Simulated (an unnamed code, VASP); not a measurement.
# Cross-check of Zr6Cd5 between VASP and the unnamed code, part 2 of 2

Wanted: the spread between two codes on one cell, functional and k mesh.

VASP 6.6.1 and the unnamed code.

So far: Starting point; VASP: single point, LDA.

### Step 3. The unnamed code: single point, LDA

Level of this step: the unnamed code beside VASP: Kohn-Sham DFT, plane waves, LDA (unnamed code).

The unnamed code runs on its default PAW (the set named soft_2) files.

The same cell, functional (in two slightly different forms), mesh and smearing now go to the unnamed code, which takes its cutoff from its data sets.

File input.yaml:

```yaml
crystal:
  lattice:
    - [5.3, 0.0, 0.0]
    - [0.0, 7.86, 0.0]
    - [0.0, 0.0, 28.04]
  atoms:
    - { symbol: Cd, position: [0.5, 0.5, 0.26747504] }
    - { symbol: Cd, position: [0.5, 0.5, 0.38373752] }
    - { symbol: Cd, position: [0.5, 0.5, 0.475971666] }
    - { symbol: Cd, position: [0.5, 0.5, 0.5693245265] }
    - { symbol: Cd, position: [0.5, 0.5, 0.665850263] }
    - { symbol: Zr, position: [0.0, 0.5, 0.38373752] }
    - { symbol: Zr, position: [0.5, 0.0, 0.38373752] }
    - { symbol: Zr, position: [0.0, 0.0, 0.38373752] }
    - { symbol: Zr, position: [0.0, 0.5, 0.614157316] }
    - { symbol: Zr, position: [0.5, 0.0, 0.6022634859] }
    - { symbol: Zr, position: [0.0, 0.0, 0.602012752] }
hamiltonian:
  xc: lda
  pseudopotentials: { kind: paw }
kpoints:
  mp_grid: { grid: [4, 3, 1] }
scf:
  occupations: { method: gaussian, width: 0.1 }
  n_extra_bands: 6
efield:
  axis: 3
  dipole_correction: true
  ramp_width: 0.04
output:
  forces: true
  eigenvalues: true
  write_density: true
  write_potential: true
  elf: true
  volumetric_format: npy
```

On the command line:

```bash
> dft run input.yaml --threads 4 --pin off --max-ram 9216MiB --backend cpu --events-out ev --progress --plain --runs-dir out
```

Numbers of over 12 decimals in the logs are rounded to 6 here.

The program printed:

```text
scf.n_extra_bands = 6 over 86 filled bands (N_el = 172.0): the run solves 92 bands
Engine: dft, aarch64-unknown-linux-gnu
Pseudopotentials: kind: paw
Pseudopotential: Cd, paw, valence charge 20, recommended cutoff 420 eV (normal), Cd.paw
Pseudopotential: Zr, paw, valence charge 12, recommended cutoff 420 eV (normal), Zr.paw
Functional definition: SPW92
  exchange = slater_x
  correlation = pw_c
Crystal: 11 atoms, lattice volume = 1168.090 Å³
Basis set: ecut = 420 eV, 22827 PW (Γ)
Bands: 92, of which v1, the nominal top of the filled ones, is band 86 counted from 1 (85 counted from 0)
Symmetry: 4 space group operations
Space group: Pmm2 (ITA 25), of the structure as read, at distance tolerance 1.1e-4 Å
k-points: 6 of 12
Non-local potential: Cd, projectors of the file, l = 0: 3, l = 1: 2, l = 2: 2, l = 3: 1
Non-local potential: Zr, projectors of the file, l = 0: 3, l = 1: 2, l = 2: 2, l = 3: 2
PAW form: soft (Blöchl's): semilocal exchange-correlation on the pseudo side does not see the compensation charge
PAW frozen core: Cd, regenerated for the run's functional, and the local potential with it (the file was generated under x = pbe(κ = 0.804, μ = 0.219515), c = pbe(β = 0.066725))
PAW frozen core: Zr, regenerated for the run's functional, and the local potential with it (the file was generated under x = pbe(κ = 0.804, μ = 0.219515), c = pbe(β = 0.066725))
PAW one-centre angular grid: Cd, 590 points (default); XC on 64 Gauss nodes
PAW one-centre angular grid: Zr, 590 points (default); XC on 64 Gauss nodes
Initial density: superposition of atomic densities (neutral atoms: chi_scale 0, normalization atom), corrected by the library's trained network
Initial wavefunctions: pseudopotential atomic-orbital guess
Functional: x = slater, c = lda
SCF iter   1: F=—  HF=-65030.369301 eV  |F-HF|=—  |Δ(HF+E_count)|=         —  Δρ=7.70e-3  dr2=4.56e0  ethr=1.77e-3  p=-0.197 e·Å  D=-3.05e-2 V/Å  ΔV_dip=0.85 eV  dr2_dipole=1.64e0  V_vac-E_F(+/−)=4.04/3.18 eV  ⟨swp⟩=8.2  Hψ=2416  notcnv=0
efield: sawtooth ramp at fractional position 0.9467 (placed from the atoms, in the widest stretch of the axis that holds none; the zero of the levels goes with the place), width 0.0400; the density the first Hamiltonian is built on has a dipole p = -0.197 e·Å; the dipole correction subtracts the counter field D = -3.05e-2 V/Å, which shifts the + side's vacuum level by +0.85 eV against the − side's; the planar-averaged density in the ramp window peaks in size at 1.0e-5 e/Å³
preconditioner: auto → LDOS  [metal: Δε(μ)=0.011 eV  Ē_g=5.965 eV  σ=0.100 eV  W_gap=0.06  n_scr=154 (ndim 8)  ℏωp=10.0 eV  f_vac=0.577  D(μ)=22.96/eV (n_scr^D=134)  β→1.0]
SCF iter   2: F=—  HF=-65030.110388 eV  |F-HF|=—  |Δ(HF+E_count)|=   2.59e-1  Δρ=4.36e-3  dr2=4.44e-1  ethr=1.77e-3  p=-0.058 e·Å  D=-8.96e-3 V/Å  ΔV_dip=0.25 eV  dr2_dipole=2.64e-2  V_vac-E_F(+/−)=4.22/3.97 eV  ⟨swp⟩=3.3  Hψ=805  notcnv=0
SCF iter   3: F=—  HF=-65030.076907 eV  |F-HF|=—  |Δ(HF+E_count)|=   3.35e-2  Δρ=2.58e-3  dr2=1.24e-1  ethr=2.58e-4  p=-0.052 e·Å  D=-8.09e-3 V/Å  ΔV_dip=0.23 eV  dr2_dipole=1.20e-2  V_vac-E_F(+/−)=4.22/3.99 eV  ⟨swp⟩=2.0  Hψ=1023  notcnv=0
SCF iter   4: F=—  HF=-65030.054465 eV  |F-HF|=—  |Δ(HF+E_count)|=   2.24e-2  Δρ=6.93e-4  dr2=2.02e-2  ethr=7.20e-5  p=-0.034 e·Å  D=-5.31e-3 V/Å  ΔV_dip=0.15 eV  dr2_dipole=2.59e-4  V_vac-E_F(+/−)=4.24/4.09 eV  ⟨swp⟩=2.0  Hψ=1096  notcnv=0
SCF iter   5: F=—  HF=-65030.053281 eV  |F-HF|=—  |Δ(HF+E_count)|=   1.18e-3  Δρ=4.91e-4  dr2=6.32e-3  ethr=1.17e-5  p=-0.023 e·Å  D=-3.61e-3 V/Å  ΔV_dip=0.10 eV  dr2_dipole=4.62e-6  V_vac-E_F(+/−)=4.25/4.15 eV  ⟨swp⟩=2.0  Hψ=810  notcnv=0
SCF iter   6: F=—  HF=-65030.052421 eV  |F-HF|=—  |Δ(HF+E_count)|=   8.60e-4  Δρ=1.66e-4  dr2=1.20e-3  ethr=3.68e-6  p=-0.019 e·Å  D=-2.99e-3 V/Å  ΔV_dip=0.08 eV  dr2_dipole=1.36e-6  V_vac-E_F(+/−)=4.26/4.17 eV  ⟨swp⟩=2.0  Hψ=810  notcnv=0
SCF iter   7: F=—  HF=-65030.052377 eV  |F-HF|=—  |Δ(HF+E_count)|=   4.37e-5  Δρ=9.16e-5  dr2=2.96e-4  ethr=6.96e-7  p=-0.018 e·Å  D=-2.80e-3 V/Å  ΔV_dip=0.08 eV  dr2_dipole=7.47e-6  V_vac-E_F(+/−)=4.26/4.18 eV  ⟨swp⟩=2.0  Hψ=631  notcnv=0
SCF iter   8: F=—  HF=-65030.052344 eV  |F-HF|=—  |Δ(HF+E_count)|=   3.37e-5  Δρ=3.65e-5  dr2=5.44e-5  ethr=1.72e-7  p=-0.018 e·Å  D=-2.82e-3 V/Å  ΔV_dip=0.08 eV  dr2_dipole=1.22e-6  V_vac-E_F(+/−)=4.26/4.18 eV  ⟨swp⟩=2.0  Hψ=689  notcnv=0
SCF iter   9: F=—  HF=-65030.052870 eV  |F-HF|=—  |Δ(HF+E_count)|=   5.26e-4  Δρ=1.98e-5  dr2=1.24e-5  ethr=3.16e-8  p=-0.018 e·Å  D=-2.85e-3 V/Å  ΔV_dip=0.08 eV  dr2_dipole=2.23e-7  V_vac-E_F(+/−)=4.26/4.18 eV  ⟨swp⟩=2.0  Hψ=811  notcnv=0
SCF iter  10: F=—  HF=-65030.052869 eV  |F-HF|=—  |Δ(HF+E_count)|=   5.77e-7  Δρ=1.04e-5  dr2=2.93e-6  ethr=7.22e-9  p=-0.018 e·Å  D=-2.85e-3 V/Å  ΔV_dip=0.08 eV  dr2_dipole=1.82e-9  V_vac-E_F(+/−)=4.26/4.18 eV  ⟨swp⟩=2.2  Hψ=847  notcnv=0
SCF iter  11: F=—  HF=-65030.052869 eV  |F-HF|=—  |Δ(HF+E_count)|=   1.37e-8  Δρ=5.23e-6  dr2=7.79e-7  ethr=1.70e-9  p=-0.018 e·Å  D=-2.86e-3 V/Å  ΔV_dip=0.08 eV  dr2_dipole=1.27e-8  V_vac-E_F(+/−)=4.26/4.18 eV  ⟨swp⟩=2.0  Hψ=936  notcnv=0
SCF iter  12: F=—  HF=-65030.052869 eV  |F-HF|=—  |Δ(HF+E_count)|=   2.50e-8  Δρ=2.13e-6  dr2=1.48e-7  ethr=4.53e-10  p=-0.018 e·Å  D=-2.86e-3 V/Å  ΔV_dip=0.08 eV  dr2_dipole=7.48e-9  V_vac-E_F(+/−)=4.26/4.18 eV  ⟨swp⟩=2.0  Hψ=813  notcnv=0
SCF iter  13: F=-65030.052869 eV  HF=-65030.052869 eV  |F-HF|=1.48e-9  |Δ(HF+E_count)|=   2.29e-8  Δρ=9.03e-7  dr2=2.36e-8  ethr=5.81e-11  p=-0.018 e·Å  D=-2.86e-3 V/Å  ΔV_dip=0.08 eV  dr2_dipole=8.24e-11  V_vac-E_F(+/−)=4.26/4.18 eV  ⟨swp⟩=12.8  Hψ=3977  notcnv=0
SCF 1 converged in 13 iterations: F = -65030.052869 eV  dr2 = 2.36e-8
  greatest PAW one-centre occupation: 1.000 electrons in one spin orbital (limit 2), on the Cd atom at site 1 (counted from 0), in its partial waves of l = 0
WARN: The output density's exchange-correlation potential varies sharply where the density is thin. Do not read a vacuum level from v_tot or v_xc, or from such a field of the output density. On a cell that repeats whose density bears no net charge and no dipole along the vacuum's axis use v_es (v_loc + v_h of the components); under efield.dipole_correction with no amplitude use v_es + v_field, which holds any externa [...]
SCF converged after 13 iterations
Free energy (F): -65030.052869 eV
Harris-Foulkes:  -65030.052869 eV  (|F-HF|=1.48e-9)
Internal energy: -65029.909197 eV  (E = F + TS)
E sigma→0 (E₀):  -65029.981033 eV
Entropy (-TS):   -0.143673 eV (-13.061 meV/atom)
Fermi energy:    -0.228220 eV
Dipole field:    D = -0.002862 V/Å  (p = -0.018474 e·Å, saw-weighted, corrected)
Work function:   Φ+ = 4.2627 eV   Φ− = 4.1825 eV
Levels:          The Fermi level and band energies are counted from a zero that moves with the ramp; work functions are not
--- Per-component energies (eV) ---
  E_band       = -5023.039557
  E_kinetic    = 4498.711848
  E_local      = -125352.042841  (includes V_loc(G=0)·N_el)
  E_nonlocal   = 716.637307
  E_hartree    = 60266.024503
  E_xc         = -1811.021708
  E_vxc        = -2212.393469  (∫ρ·V_xc dr)
  E_paw        = -36830.372956  (= ΣΔE_a)
  E_vpaw       = -3206.209426  (= ΣTr[D̂ρ^β])
  E_aug_tail   = 0.000194  (compensation charges beyond the density's cutoff)
  E_efield     = 0.000026  (sawtooth field / dipole correction)
  E_vefield    = 0.210059  (∫n·V_field dr)
  E_ewald      = 33476.099181
  E_core_change = 6.055250  (= ΣΔE_core)
  E_smearing   = -0.143673  (= −TS)
  E_closure    = 0.000000  (closes the sum)
  Σ components = -65030.052869   (vs F -65030.052869, Δ=0.00e0)
--- Forces (eV/Å), atoms counted from 1 ---
  atom   1  Cd    -0.00000000     0.00000000     0.52518545
  atom   2  Cd     0.00000000     0.00000000    -0.78006849
  atom   3  Cd     0.00000000     0.00000000    -0.01169045
  atom   4  Cd     0.00000000     0.00000000    -0.00126906
  atom   5  Cd     0.00000000     0.00000000    -0.09003269
  atom   6  Zr    -0.00000000    -0.00000000     0.13482328
  atom   7  Zr    -0.00000000     0.00000000     0.12314448
  atom   8  Zr    -0.00000000     0.00000000     0.13007850
  atom   9  Zr    -0.00000000    -0.00000000     0.00425101
  atom  10  Zr     0.00000000     0.00000000    -0.00046191
  atom  11  Zr     0.00000000     0.00000000    -0.03441545
  max |Σ_I F_I| component: 4.55e-4 eV/Å
--- Band table (eV; the first three rows and the last of 6) ---
  k-point 0: bands = [... 82 lower, -0.7643, -0.5212, -0.5005, -0.4560, -0.4076, -0.3090, -0.2807, -0.1102, ... 2 higher]
  k-point 1: bands = [... 82 lower, -0.5057, -0.4440, -0.4252, -0.3896, -0.3200, -0.2904, -0.1178, 0.0205, ... 2 higher]
  k-point 2: bands = [... 82 lower, -0.6770, -0.5555, -0.5006, -0.3685, -0.3357, -0.2815, -0.2465, -0.1618, ... 2 higher]
  k-point 5: bands = [... 82 lower, -0.2155, -0.1755, -0.1646, -0.0827, -0.0102, 0.0247, 0.1262, 0.1562, ... 2 higher]
```

The job ended after 25 s (4 threads of Arm Neoverse V2, shared host; peak memory 2.4 GiB).

### Step 4. Differences

Known differences besides the potentials themselves: the two LDA forms differ slightly; the data sets hold 172 valence electrons in the unnamed code (default PAW (the set named soft_2) files) and 132 in VASP; the cutoff is 420 eV in the unnamed code and 300 eV in VASP (PREC = Normal); VASP's log shows a relativistic correction to its local exchange, the unnamed code's none. Total energies have different zeros and are not compared.

The two programs side by side:

```csv
quantity,unnamed code,VASP,difference
"work function, lower of the two faces (eV)",4.18,4.18,0.00
"work function, higher of the two faces (eV)",4.26,4.26,0.00
```

Forces on 8 of the 11 atoms, those with the largest forces and the largest differences (eV/Å; atoms numbered as in POSCAR):

```csv
atom,"unnamed code x, y, z","VASP x, y, z"
Cd1,"0.000, 0.000, 0.525","0.000, 0.000, 0.516"
Cd2,"0.000, 0.000, -0.780","0.000, 0.000, -0.857"
Cd3,"0.000, 0.000, -0.012","0.000, 0.000, -0.002"
Cd5,"0.000, 0.000, -0.090","0.000, 0.000, -0.017"
Zr6,"0.000, 0.000, 0.135","0.000, 0.000, 0.132"
Zr7,"0.000, 0.000, 0.123","0.000, 0.000, 0.124"
Zr8,"0.000, 0.000, 0.130","0.000, 0.000, 0.131"
Zr11,"0.000, 0.000, -0.034","0.000, 0.000, -0.032"
```

The forces differ by 19 meV/Å r.m.s., which is 10.5 % of the r.m.s. force of 0.18 eV/Å (both taken over all components). VASP's log warns that it found no field-free region in the vacuum, so its work functions are uncertain.

### Step 5. Other set-ups

Further runs change the set-up of one program: the unnamed code's method, potentials or start, or VASP's data sets, cutoff or form of LDA. The table gives the unnamed code less VASP for each quantity, since a change that brings one quantity closer may part another.

```csv
run,r.m.s. force difference (meV/Å),"work function, lower of the two faces (eV)","work function, higher of the two faces (eV)"
as above,19,0.0043,5.4e-4
cores kept as stored,19,0.0045,9.1e-4
The unnamed code's larger PAW set (cutoff 620 eV),18,0.0046,7.4e-4
norm-conserving potentials (cutoff 1388 eV),15,0.0060,0.0030
```

Wall times of the further runs, in the table's order: the unnamed code 25 s, the unnamed code 41 s and the unnamed code 1.8 min, on 4 threads of Arm Neoverse V2, shared host.

### Step 6. Outcome

```yaml
r_m_s_force_difference_single_point_lda: 19 meV/Å
```

The r.m.s. force difference is 19 meV/Å (single point, LDA), beyond the 12 meV/Å picked in this series as the mark of a large difference. Single point, LDA, cores kept as stored: the difference in work function, higher of the two faces goes from 5.4e-4 to 9.1e-4 eV. Single point, LDA, the unnamed code's larger PAW set (cutoff 620 eV): the difference in work function, higher of the two faces goes from 5.4e-4 to 7.4e-4 eV. Single point, LDA, norm-conserving potentials (cutoff 1388 eV): the difference in work function, lower of the two faces goes from 0.0043 to 0.0060 eV; the difference in work function, higher of the two faces goes from 5.4e-4 to 0.0030 eV. Such differences can come from data sets, numerical settings and the points named under the comparisons, not from the functional's error against experiment.

[Lines on the potential files, build, host, timing and source positions are cut from VASP's logs without a mark.]

[Logs are printed without paths, hosts, clocks, repeated set-up lines and the standing remarks that a program may print on its own settings, such as how far it seeks lower states.]

[Hosts, paths, dates, database ids (printed as entryN), source tags and the programs' standing remarks are cut or masked in the printed files.]
